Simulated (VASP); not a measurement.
# LuH2: cell size and functional, part 2 of 2

Aim: relax LuH2 at several levels of theory and compare the cells. The starting structure is a measured crystal structure from the Crystallography Open Database. The first relaxation on each setting starts from this cell expanded by 3 % in volume.

VASP 6.6.1.

Results so far: PBEsol 10.15 Å³ an atom; LDA 9.91 Å³ an atom; PBE 10.51 Å³ an atom; PBEsol + D3(BJ) 9.85 Å³ an atom.

**6. Relaxation with r2SCAN**

Level of this step: r2SCAN, 4f electrons in the core; plane waves and PAW (Lu_3, H) (VASP).

r2SCAN adds the kinetic-energy density, costs more than a GGA and is run with LASPH. This run starts from the cell of an earlier relaxation, which isn't shown; the restart sets up the plane waves anew.

INCAR

```
SYSTEM = LuH2
PREC = Accurate
ENCUT = 450
EDIFF = 1E-06
NELM = 100
ISMEAR = 1
SIGMA = 0.15
LREAL = .FALSE.
ALGO = Normal
METAGGA = R2SCAN
LASPH = .TRUE.
NBANDS = 11
LORBIT = 11
LWAVE = .FALSE.
LCHARG = .FALSE.
KPAR = 2
IBRION = 2
NSW = 50
ISIF = 3
EDIFFG = -0.004
```

POSCAR

```
LuH2
1.0
    0.0000000000      2.4938723952      2.4938723952
    2.4938723952      0.0000000000      2.4938723952
    2.4938723952      2.4938723952      0.0000000000
Lu H
1 2
Direct
    0.0000000000      0.0000000000      0.0000000000
    0.7500000000      0.7500000000      0.7500000000
    0.2500000000      0.2500000000      0.2500000000
```

KPOINTS

```
Automatic mesh
0
Gamma
12 12 12
0 0 0
```

The projector-augmented-wave data sets are Lu_3 and H (PBE family, release 64).

Command:

```
$ mpirun -np 2 vasp_std
```

What it wrote:

```text
[banner, memory and clock lines left out]
running    2 mpi-ranks, on    1 nodes
[...]
[... a notice as in an earlier step ...]

 LDA part: xc-table for (None), standard interpolation
 POSCAR, INCAR and KPOINTS ok, starting setup
[...]
entering main loop
       N       E                     dE             d eps       ncg     rms          rms(c)
DAV:   1    -0.211411172935E+02   -0.21141E+02   -0.50480E+03  2368   0.941E+02
DAV:   2    -0.480808218921E+02   -0.26940E+02   -0.25667E+02  2533   0.375E+02
DAV:   3    -0.489591477653E+02   -0.87833E+00   -0.86664E+00  2536   0.637E+01
DAV:   4    -0.489661935911E+02   -0.70458E-02   -0.70401E-02  2510   0.239E+00
[...]
DAV:  11    -0.473459571718E+02   -0.78696E-05   -0.28278E-05  2400   0.541E-02    0.143E-02
DAV:  12    -0.473459590165E+02   -0.18447E-05   -0.63899E-07  1202   0.161E-02    0.209E-03
DAV:  13    -0.473459600156E+02   -0.99911E-06   -0.48045E-07  1131   0.783E-03
   1 F= -.47345960E+02 E0= -.47346058E+02  d E =-.473460E+02
[...]
N       E                     dE             d eps       ncg     rms          rms(c)
DAV:   1    -0.473460493242E+02   -0.90308E-04   -0.22061E-03  1620   0.148E+00    0.794E-02
DAV:   2    -0.473460350858E+02    0.14238E-04   -0.10248E-04  2478   0.194E-01    0.370E-02
DAV:   3    -0.473460361896E+02   -0.11037E-05   -0.51549E-05  2448   0.175E-01    0.202E-02
DAV:   4    -0.473460355876E+02    0.60196E-06   -0.16653E-06  1493   0.144E-02
   2 F= -.47346036E+02 E0= -.47346133E+02  d E =-.755720E-04
 trial-energy change:   -0.000076  1 .order   -0.000025   -0.000049   -0.000002
 step:   1.0052(harm=  1.0381)  dis= 0.00000  next Energy=   -47.346036 (dE=-0.756E-04)
 reached required accuracy - stopping structural energy minimisation
```

The job ended after 19 s (2 MPI ranks of Intel Xeon 6975P-C (Granite Rapids), shared host; peak memory 0.3 GiB; 36 s of CPU time).

Parts of OUTCAR (step 6):

```text
  Total       -0.0011709     -0.0011709     -0.0011709     -0.0000000     -0.0000000     -0.0000000
  in kB       -0.0605704     -0.0605704     -0.0605704     -0.0000000     -0.0000000     -0.0000000
  external PRESSURE =      -0.0605704 kB  Pullay stress =       0.0000000 kB

 POSITION                                       TOTAL-FORCE (eV/Angst)
 -----------------------------------------------------------------------------------
      2.49259      4.98519      2.49259        -0.000000     -0.000000     -0.000000
      3.73889      3.73889      3.73889         0.000000      0.000000      0.000000
      1.24630      1.24630      1.24630        -0.000000     -0.000000     -0.000000
 -----------------------------------------------------------------------------------
    total drift:                               -0.000000     -0.000000      0.000000

  FREE ENERGIE OF THE ION-ELECTRON SYSTEM (eV)
  ---------------------------------------------------
  free  energy   TOTEN  =       -47.3460355876 eV

  energy  without entropy=      -47.3463263488  energy(sigma->0) =      -47.34613251

[... 2 parts as in an earlier step ...]

[... 2 further parts left out ...]
[key lines of the parts left out:]
E-fermi :   3.2703
```

With r2SCAN the relaxed cell holds 10.324 Å³ an atom, -2.82 % against the measured cell, with a = 4.985 Å. That is +1.69 % from PBEsol.

**7. Relaxation with r2SCAN + rVV10**

rVV10 adds a nonlocal correlation energy for dispersion. This run starts from the cell of an earlier relaxation, which isn't shown; the restart sets up the plane waves anew.

INCAR, as its differences from that of step 6:

```diff
@@ -10,2 +10,6 @@
 METAGGA = R2SCAN
+LUSE_VDW = .TRUE.
+IVDW_NL = 2
+BPARAM = 11.95
+CPARAM = 0.0093
 LASPH = .TRUE.
```

POSCAR

```
LuH2
1.0
    0.0000000000      2.4879523780      2.4879523780
    2.4879523780      0.0000000000      2.4879523780
    2.4879523780      2.4879523780      0.0000000000
Lu H
1 2
Direct
    0.0000000000      0.0000000000      0.0000000000
    0.7500000000      0.7500000000      0.7500000000
    0.2500000000      0.2500000000      0.2500000000
```

KPOINTS is that of step 6.

Command:

```
$ mpirun -np 2 vasp_std
```

What it wrote:

```text
[banner, memory and clock lines left out]
running    2 mpi-ranks, on    1 nodes
[...]
|                                                                             |
|               ----> ADVICE to this user running VASP <----                  |
|                                                                             |
|     You have switched on vdW-DFT.                                           |
|     This routine was written and supplied by Jiri Klimes. We recommend      |
|     that you carefully read and cite the following publications:            |
|       J. Klimes, D.R. Bowler, A. Michelides                                 |
|          J. Phys.: Cond Matt. 22 022201 (2010)                              |
|       J. Klimes, D.R. Bowler, A. Michelides                                 |
|          Phys. Rev. B. 83, 195131 (2011)                                    |
|     and references therein.                                                 |
|                                                                             |

[...]
Total rVV10 correction in eV:      0.2533192    13.5564639
Total rVV10 correction in eV:      0.2533192    13.5564639
DAV:   1    -0.470920437438E+02   -0.39096E-04   -0.96438E-04  1617   0.978E-01    0.530E-02
Total rVV10 correction in eV:      0.2532694    13.5564639
Total rVV10 correction in eV:      0.2532694    13.5564639
DAV:   2    -0.470920457703E+02   -0.20265E-05   -0.45506E-05  2480   0.129E-01    0.247E-02
Total rVV10 correction in eV:      0.2532146    13.5564639
Total rVV10 correction in eV:      0.2532146    13.5564639
DAV:   3    -0.470920525775E+02   -0.68072E-05   -0.22809E-05  2439   0.116E-01    0.135E-02
Total rVV10 correction in eV:      0.2532124    13.5564639
Total rVV10 correction in eV:      0.2532124    13.5564639
DAV:   4    -0.470920521653E+02    0.41216E-06   -0.62309E-07   973   0.959E-03
Total rVV10 correction in eV:      0.2532080    13.5564639
Total rVV10 correction in eV:      0.2532080    13.5564639
Total rVV10 correction in eV:      0.2532080    13.5564639
Total rVV10 correction in eV:      0.2532080    13.5564639
   2 F= -.47092052E+02 E0= -.47092145E+02  d E =-.475560E-04
 trial-energy change:   -0.000048  1 .order   -0.000011   -0.000021   -0.000001
 step:   1.0029(harm=  1.0336)  dis= 0.00000  next Energy=   -47.092052 (dE=-0.476E-04)
 reached required accuracy - stopping structural energy minimisation
```

Wall time 35 s (2 MPI ranks); peak memory 0.45 GiB; 69 s of CPU time.

From OUTCAR (step 7):

```text
  Total       -0.0006856     -0.0006856     -0.0006856     -0.0000000      0.0000000     -0.0000000
  in kB       -0.0356978     -0.0356978     -0.0356978     -0.0000000      0.0000000     -0.0000000
  external PRESSURE =      -0.0356978 kB  Pullay stress =       0.0000000 kB

 POSITION                                       TOTAL-FORCE (eV/Angst)
 -----------------------------------------------------------------------------------
      2.48711      0.00000      2.48711        -0.000000     -0.000000     -0.000000
      3.73066      3.73066      3.73066        -0.000000      0.000000     -0.000000
      1.24355      1.24355      1.24355         0.000000     -0.000000      0.000000
 -----------------------------------------------------------------------------------
    total drift:                               -0.000000      0.000000      0.000000

  FREE ENERGIE OF THE ION-ELECTRON SYSTEM (eV)
  ---------------------------------------------------
  free  energy   TOTEN  =       -47.0920521653 eV

  energy  without entropy=      -47.0923314594  energy(sigma->0) =      -47.09214526

[... 2 parts as in an earlier step ...]

[... 2 further parts left out ...]
[key lines of the parts left out:]
E-fermi :   3.2698
```

With r2SCAN + rVV10 the relaxed cell holds 10.256 Å³ an atom, -3.46 % against the measured cell, with a = 4.974 Å. That is +1.02 % from PBEsol.

**8. Relaxation with vdW-DF-cx**

vdW-DF-cx takes its exchange from the same plasmon model as its correlation. This run starts from the cell of an earlier relaxation, which isn't shown; the restart sets up the plane waves anew.

INCAR, as its differences from that of step 7:

```diff
@@ -9,7 +9,5 @@
 ALGO = Normal
-METAGGA = R2SCAN
+GGA = CX
+AGGAC = 0
 LUSE_VDW = .TRUE.
-IVDW_NL = 2
-BPARAM = 11.95
-CPARAM = 0.0093
 LASPH = .TRUE.
```

POSCAR

```
LuH2
1.0
    0.0000000000      2.4859247331      2.4859247331
    2.4859247331      0.0000000000      2.4859247331
    2.4859247331      2.4859247331      0.0000000000
Lu H
1 2
Direct
    0.0000000000      0.0000000000      0.0000000000
    0.7500000000      0.7500000000      0.7500000000
    0.2500000000      0.2500000000      0.2500000000
```

KPOINTS is that of step 7.

Command:

```
$ mpirun -np 2 vasp_std
```

What it wrote:

```text
[banner, memory and clock lines left out]
running    2 mpi-ranks, on    1 nodes
[...]
[... a notice as in an earlier step ...]

 [... a notice as in an earlier step ...]

 LDA part: xc-table for (Slater+PW92), standard interpolation
 POSCAR, INCAR and KPOINTS ok, starting setup
[...]
entering main loop
       N       E                     dE             d eps       ncg     rms          rms(c)
DAV:   1     0.162169557655E+02    0.16217E+02   -0.49857E+03  2463   0.957E+02
DAV:   2    -0.108283484213E+02   -0.27045E+02   -0.25936E+02  2566   0.391E+02
DAV:   3    -0.115455975512E+02   -0.71725E+00   -0.71551E+00  2541   0.510E+01
DAV:   4    -0.115494195946E+02   -0.38220E-02   -0.38212E-02  2485   0.162E+00
[...]
DAV:  10    -0.109313406195E+02   -0.32052E-05   -0.21644E-04  2570   0.191E-01    0.101E-01
DAV:  11    -0.109313369531E+02    0.36663E-05   -0.29301E-05  2615   0.810E-02    0.111E-02
DAV:  12    -0.109313371540E+02   -0.20084E-06   -0.77527E-07  1164   0.947E-03
   1 F= -.10931337E+02 E0= -.10931441E+02  d E =-.109313E+02
[...]
N       E                     dE             d eps       ncg     rms          rms(c)
DAV:   1    -0.109313594755E+02   -0.22522E-04   -0.48237E-04  1647   0.696E-01    0.333E-02
DAV:   2    -0.109313487446E+02    0.10731E-04   -0.19302E-05  2481   0.833E-02    0.183E-02
DAV:   3    -0.109313441067E+02    0.46379E-05   -0.11758E-05  2466   0.796E-02    0.948E-03
DAV:   4    -0.109313441435E+02   -0.36848E-07   -0.29810E-07   930   0.650E-03
   2 F= -.10931344E+02 E0= -.10931447E+02  d E =-.698953E-05
 trial-energy change:   -0.000007  1 .order   -0.000006   -0.000011   -0.000002
 step:   1.2750(harm=  1.2750)  dis= 0.00000  next Energy=   -10.931344 (dE=-0.670E-05)
 reached required accuracy - stopping structural energy minimisation
```

It took 20 s on 2 MPI ranks; peak memory 0.54 GiB.

From OUTCAR (step 8):

```text
  Total       -0.0031829     -0.0031829     -0.0031829     -0.0000000     -0.0000000      0.0000000
  in kB       -0.1660911     -0.1660911     -0.1660911     -0.0000000     -0.0000000      0.0000000
  external PRESSURE =      -0.1660911 kB  Pullay stress =       0.0000000 kB

 POSITION                                       TOTAL-FORCE (eV/Angst)
 -----------------------------------------------------------------------------------
      0.00000      0.00000      0.00000        -0.000000     -0.000000     -0.000000
      3.72800      3.72800      3.72800         0.000000      0.000000     -0.000000
      1.24267      1.24267      1.24267        -0.000000      0.000000      0.000000
 -----------------------------------------------------------------------------------
    total drift:                               -0.000000      0.000000      0.000000

  FREE ENERGIE OF THE ION-ELECTRON SYSTEM (eV)
  ---------------------------------------------------
  free  energy   TOTEN  =       -10.9313441435 eV

  energy  without entropy=      -10.9316535749  energy(sigma->0) =      -10.93144729

[... 2 parts as in an earlier step ...]

[... 2 further parts left out ...]
[key lines of the parts left out:]
E-fermi :   3.1492
```

With vdW-DF-cx the relaxed cell holds 10.234 Å³ an atom, -3.67 % against the measured cell, with a = 4.971 Å. That is +0.81 % from PBEsol.

**9. Relaxation with TPSS**

TPSS is an older meta-GGA. This run starts from the cell of an earlier relaxation, which isn't shown; the restart sets up the plane waves anew.

INCAR, as its differences from that of step 8:

```diff
@@ -9,5 +9,3 @@
 ALGO = Normal
-GGA = CX
-AGGAC = 0
-LUSE_VDW = .TRUE.
+METAGGA = TPSS
 LASPH = .TRUE.
```

POSCAR

```
LuH2
1.0
    0.0000000000      2.4952150837      2.4952150837
    2.4952150837      0.0000000000      2.4952150837
    2.4952150837      2.4952150837      0.0000000000
Lu H
1 2
Direct
    0.0000000000      0.0000000000      0.0000000000
    0.7500000000      0.7500000000      0.7500000000
    0.2500000000      0.2500000000      0.2500000000
```

KPOINTS is that of step 8.

Command:

```
$ mpirun -np 2 vasp_std
```

What it wrote:

```text
[... set-up lines as in an earlier step ...]
 entering main loop
       N       E                     dE             d eps       ncg     rms          rms(c)
DAV:   1     0.306174417920E+02    0.30617E+02   -0.56325E+03  2113   0.115E+03
DAV:   2    -0.798214231814E+01   -0.38600E+02   -0.36061E+02  2449   0.415E+02
DAV:   3    -0.101265287294E+02   -0.21444E+01   -0.20963E+01  2772   0.105E+02
DAV:   4    -0.101698015757E+02   -0.43273E-01   -0.43074E-01  2819   0.784E+00
[...]
DAV:  10    -0.157488348870E+02   -0.48429E-04   -0.10270E-03  2549   0.452E-01    0.393E-02
DAV:  11    -0.157488200812E+02    0.14806E-04   -0.35535E-05  2555   0.657E-02    0.911E-03
DAV:  12    -0.157488192155E+02    0.86571E-06   -0.10643E-06  1318   0.140E-02
   1 F= -.15748819E+02 E0= -.15748891E+02  d E =-.157488E+02
[...]
reached required accuracy - stopping structural energy minimisation
```

The job ended after 14 s (2 MPI ranks; peak memory 0.29 GiB).

OUTCAR, selected parts (step 9):

```text
  Total       -0.0090811     -0.0090811     -0.0090811     -0.0000000     -0.0000000     -0.0000000
  in kB       -0.4682709     -0.4682709     -0.4682709     -0.0000000     -0.0000000     -0.0000000
  external PRESSURE =      -0.4682709 kB  Pullay stress =       0.0000000 kB

 POSITION                                       TOTAL-FORCE (eV/Angst)
 -----------------------------------------------------------------------------------
      0.00000      0.00000      0.00000         0.000000      0.000000      0.000000
      3.74282      3.74282      3.74282         0.000000      0.000000     -0.000000
      1.24761      1.24761      1.24761        -0.000000     -0.000000     -0.000000
 -----------------------------------------------------------------------------------
    total drift:                                0.000000      0.000000     -0.000000

  FREE ENERGIE OF THE ION-ELECTRON SYSTEM (eV)
  ---------------------------------------------------
  free  energy   TOTEN  =       -15.7488192155 eV

  energy  without entropy=      -15.7490355119  energy(sigma->0) =      -15.74889131

[... 2 parts as in an earlier step ...]

[... 2 further parts left out ...]
[key lines of the parts left out:]
E-fermi :   3.1679
```

With TPSS the relaxed cell holds 10.357 Å³ an atom, -2.52 % against the measured cell, with a = 4.990 Å. That is +2.01 % from PBEsol.

**10. The runs compared**

```csv
level,volume (Å³/atom),against the measured cell (%),a (Å),pressure left (GPa),core minutes
PBEsol,10.153,-4.44,4.9574,-0.02,0.653
LDA,9.91,-6.72,4.9177,-0.01,0.633
PBE,10.513,-1.05,5.0154,-0.04,0.7
PBEsol + D3(BJ),9.847,-7.31,4.9072,-0.02,0.68
r2SCAN,10.324,-2.82,4.9852,-0.01,2.8
r2SCAN + rVV10,10.256,-3.46,4.9742,0.0,6.13
vdW-DF-cx,10.234,-3.67,4.9707,-0.02,2.59
TPSS,10.357,-2.52,4.9904,-0.05,2.71
```

Core minutes are wall time times ranks, summed over the relaxations behind a row (those for a bulk modulus apart), on shared hosts.

**11. Outcome**

| Quantity | Value |
| --- | --- |
| volume, PBEsol | 10.15 Å³/atom |
| volume, LDA | 9.910 Å³/atom |
| volume, PBE | 10.51 Å³/atom |
| volume, PBEsol + D3(BJ) | 9.847 Å³/atom |
| volume, r2SCAN | 10.32 Å³/atom |
| volume, r2SCAN + rVV10 | 10.26 Å³/atom |
| volume, vdW-DF-cx | 10.23 Å³/atom |
| volume, TPSS | 10.36 Å³/atom |

In words: Across 8 levels the volume of LuH2 spans 6.8 %, from 9.85 Å³ an atom (PBEsol + D3(BJ)) to 10.51 Å³ (PBE). Against the measured volume of the starting structure, PBE comes nearest (-1.0 %) and PBEsol + D3(BJ) lies farthest (-7.3 %). The measured cell holds zero-point expansion and, unless it was taken cold, thermal expansion, which the runs lack, so small differences decide nothing. Adding D3(BJ) to PBEsol changes the volume by -3.0 %. Adding rVV10 to r2SCAN changes the volume by -0.7 %. LASPH is on in some of these runs and off in others, which adds a little to the differences. All runs keep the symmetry of the start, so they can't find a distortion of lower symmetry. Further runs on this material are not shown.

[Lines on the potential files, build, host, timing and source positions are cut from VASP's logs without a mark.]

[Logs are printed without paths, hosts, clocks, repeated set-up lines and the standing remarks that a program may print on its own settings, such as how far it seeks lower states.]

[Hosts, paths, dates, database ids (printed as entryN), source tags and the programs' standing remarks are cut or masked in the printed files.]
